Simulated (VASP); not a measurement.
**VASP 6.6.1 run: TaAgO$_{3}$**

INCAR

```
LWAVE = .FALSE.
ENCUT = 60
LASPH = .TRUE.
NBANDS = 28
IBRION = -1
NSW = 0
PREC = Accurate
ISMEAR = -1
EDIFF = 1E-7
SIGMA = 0.02
LREAL = .FALSE.
GGA = PE
LCHARG = .FALSE.
ISIF = 2
NELM = 74
```

KPOINTS

```
KPOINTS created by Atomic Simulation Environment
0
Gamma
6 6 6
0 0 0
```

POSCAR

```
Ta Ag O
 1.0000000000000000
     3.9576878905999999    0.0000000000000000    0.0000000000000000
     0.0000000000000000    3.9576878905999999    0.0000000000000000
     0.0000000000000000    0.0000000000000000    3.7950269183000001
 Ta  Ag  O
   1   1   3
Cartesian
  0.0000000000000000  0.0000000000000000  0.0000000000000000
  1.9788439452999997  1.9788439452999997  1.8975134591499998
  0.0000000000000000  0.0000000000000000  1.8975134591499998
  0.0000000000000000  1.9788439452999997  0.0000000000000000
  1.9788439452999997  0.0000000000000000  0.0000000000000000
```

The recommended PBE PAW datasets give the neutral cell 40 valence electrons.

Command

```
mpirun -np 1 vasp_std
```

OSZICAR

```
N       E                     dE             d eps       ncg     rms          rms(c)
DAV:   1    -0.619676323942E+02   -0.61968E+02   -0.40823E+03  2780   0.239E+02
DAV:   2    -0.101550479133E+03   -0.39583E+02   -0.38239E+02  2464   0.760E+01
DAV:   3    -0.102009943336E+03   -0.45946E+00   -0.45778E+00  2528   0.753E+00
DAV:   4    -0.102010905018E+03   -0.96168E-03   -0.96135E-03  2356   0.214E-01
DAV:   5    -0.102010911664E+03   -0.66460E-05   -0.66449E-05  2320   0.105E-02    0.190E+02
DAV:   6     0.819836598446E+02    0.18399E+03   -0.18043E+02  2324   0.411E+01    0.193E+02
DAV:   7     0.121038242732E+03    0.39055E+02   -0.16078E+01  2396   0.170E+01    0.151E+02
DAV:   8     0.137696520134E+03    0.16658E+02   -0.91263E+00  2356   0.127E+01    0.108E+02
DAV:   9     0.141353470380E+03    0.36570E+01   -0.39541E+00  2352   0.805E+00    0.459E+01
DAV:  10     0.141632480845E+03    0.27901E+00   -0.19524E+00  2464   0.557E+00    0.110E+02
DAV:  11     0.141649019787E+03    0.16539E-01   -0.89333E-02  2392   0.176E+00    0.173E+02
DAV:  12     0.141860109288E+03    0.21109E+00   -0.65461E-01  2360   0.230E+00    0.507E+01
DAV:  13     0.141876247976E+03    0.16139E-01   -0.47141E-02  2448   0.822E-01    0.626E+00
DAV:  14     0.141876679127E+03    0.43115E-03   -0.82996E-04  2364   0.127E-01    0.378E+00
DAV:  15     0.141876760758E+03    0.81630E-04   -0.18552E-03  2352   0.195E-01    0.355E+00
DAV:  16     0.141876848271E+03    0.87513E-04   -0.37368E-04  2400   0.761E-02    0.281E-01
DAV:  17     0.141876848596E+03    0.32526E-06   -0.44436E-06  2360   0.887E-03    0.721E-02
DAV:  18     0.141876848627E+03    0.30617E-07   -0.74522E-07  2344   0.432E-03
   1 F= 0.14187685E+03 E0= 0.14188015E+03  d E =-.660804E-02
```

From OUTCAR

```
k-points           NKPTS =     40   k-points in BZ     NKDIM =     40   number of bands    NBANDS=     28

   NELECT =      40.0000    total number of electrons

   dimension x,y,z NGX =    10 NGY =   10 NGZ =   10
   dimension x,y,z NGXF=    20 NGYF=   20 NGZF=   20

  energy-cutoff  :       60.00
  volume of cell :       59.44
      direct lattice vectors                 reciprocal lattice vectors
     3.957687891  0.000000000  0.000000000     0.252672780  0.000000000  0.000000000
     0.000000000  3.957687891  0.000000000     0.000000000  0.252672780  0.000000000
     0.000000000  0.000000000  3.795026918     0.000000000  0.000000000  0.263502742

 k-points in reciprocal lattice and weights: KPOINTS created by Atomic Simulation Env
   0.00000000  0.00000000  0.00000000       0.005
   0.16666667  0.00000000  0.00000000       0.019
   0.33333333  0.00000000  0.00000000       0.019
   0.50000000  0.00000000  0.00000000       0.009
   0.16666667  0.16666667  0.00000000       0.019
   0.33333333  0.16666667  0.00000000       0.037
   0.50000000  0.16666667  0.00000000       0.019
   0.33333333  0.33333333  0.00000000       0.019
   ...

 E-fermi :  11.0976

 k-point     1 :       0.0000    0.0000    0.0000
  band No.  band energies     occupation
      1     -27.2128      2.00000
      2     -27.2128      2.00000
      3     -25.4862      2.00000
      4     -23.2200      2.00000
      5     -22.9731      2.00000
      6     -19.8601      2.00000
      7      -1.5216      2.00000
      8       0.5830      2.00000
      9       0.5830      2.00000
     10       3.4275      2.00000
     11       3.7863      2.00000
     12       3.9946      2.00000
     13       5.9058      2.00000
     14       6.3564      2.00000
     15       6.3564      2.00000
     16       6.6614      2.00000
     17       6.8466      2.00000
     18       6.8466      2.00000
     19       7.9402      2.00000
     20       7.9402      2.00000
     21      10.3764      2.00000
     22      10.4785      2.00000
     23      11.4389      0.00000
     24      11.4389      0.00000
     25      11.8564      0.00000
     26      12.5532      0.00000
     27      14.4572      0.00000
     28      14.4572      0.00000

 k-point     2 :       0.1667    0.0000    0.0000
  band No.  band energies     occupation
      1     -26.7162      2.00000
      2     -25.5930      2.00000
      3     -24.7036      2.00000
      4     -21.3944      2.00000
      5     -20.8355      2.00000
      6     -19.8110      2.00000
      7      -1.6090      2.00000
      8       1.5896      2.00000
      9       3.2038      2.00000
     10       3.2615      2.00000
     11       3.5224      2.00000
     12       5.0473      2.00000
     13       6.2413      2.00000
     14       6.4180      2.00000
     15       6.6575      2.00000
     16       7.0106      2.00000
     17       7.0294      2.00000
     18       7.1301      2.00000
     19       7.2023      2.00000
     20       9.3550      2.00000
     21       9.9059      2.00000
     22      11.4432      0.00000
     23      11.6728      0.00000
     24      13.8455      0.00000
     25      13.8468      0.00000
     26      14.0850      0.00000
     27      14.5260      0.00000
     28      14.7035      0.00000

 ...

  Total     -608.4126879   -608.4126879   -580.3486776      0.0000000      0.0000000      0.0000000
  in kB   -16398.7558419 -16398.7558419 -15642.3369475      0.0000000      0.0000000      0.0000000
  external PRESSURE =  -16146.6162104 kB  Pullay stress =       0.0000000 kB

 POSITION                                       TOTAL-FORCE (eV/Angst)
 -----------------------------------------------------------------------------------
      0.00000      0.00000      0.00000         0.000000      0.000000      0.000000
      1.97884      1.97884      1.89751         0.000000      0.000000      0.000000
      0.00000      0.00000      1.89751         0.000000      0.000000      0.000000
      0.00000      1.97884      0.00000         0.000000      0.000000      0.000000
      1.97884      0.00000      0.00000         0.000000      0.000000      0.000000
 -----------------------------------------------------------------------------------
    total drift:                                0.000000      0.000000      0.000000

  FREE ENERGIE OF THE ION-ELECTRON SYSTEM (eV)
  ---------------------------------------------------
  free  energy   TOTEN  =       141.8768486270 eV

  energy  without entropy=      141.8834566684  energy(sigma->0) =      141.88015265
```

It converged. Results: gap between bands v and c on the k mesh -5.20 eV (bands overlap: a metal); least direct gap on the k mesh 0.00 eV; pressure -1614.7 GPa. Band v is the last that the valence electrons fill when counted band by band, and c is the next.

These settings aren't sound, so the numbers aren't properties of the crystal.

The fault: cutoff far too low.

On sound settings PBE gives a gap of 1.74 eV on its mesh and a pressure of 17.8 GPa for the intended cell. This run's energy (σ→0) differs from it by 36171 meV an atom.

The run took about 6.1 s on one core of a shared host (Intel Xeon Platinum 8488C) and held 0.1 GiB at most.
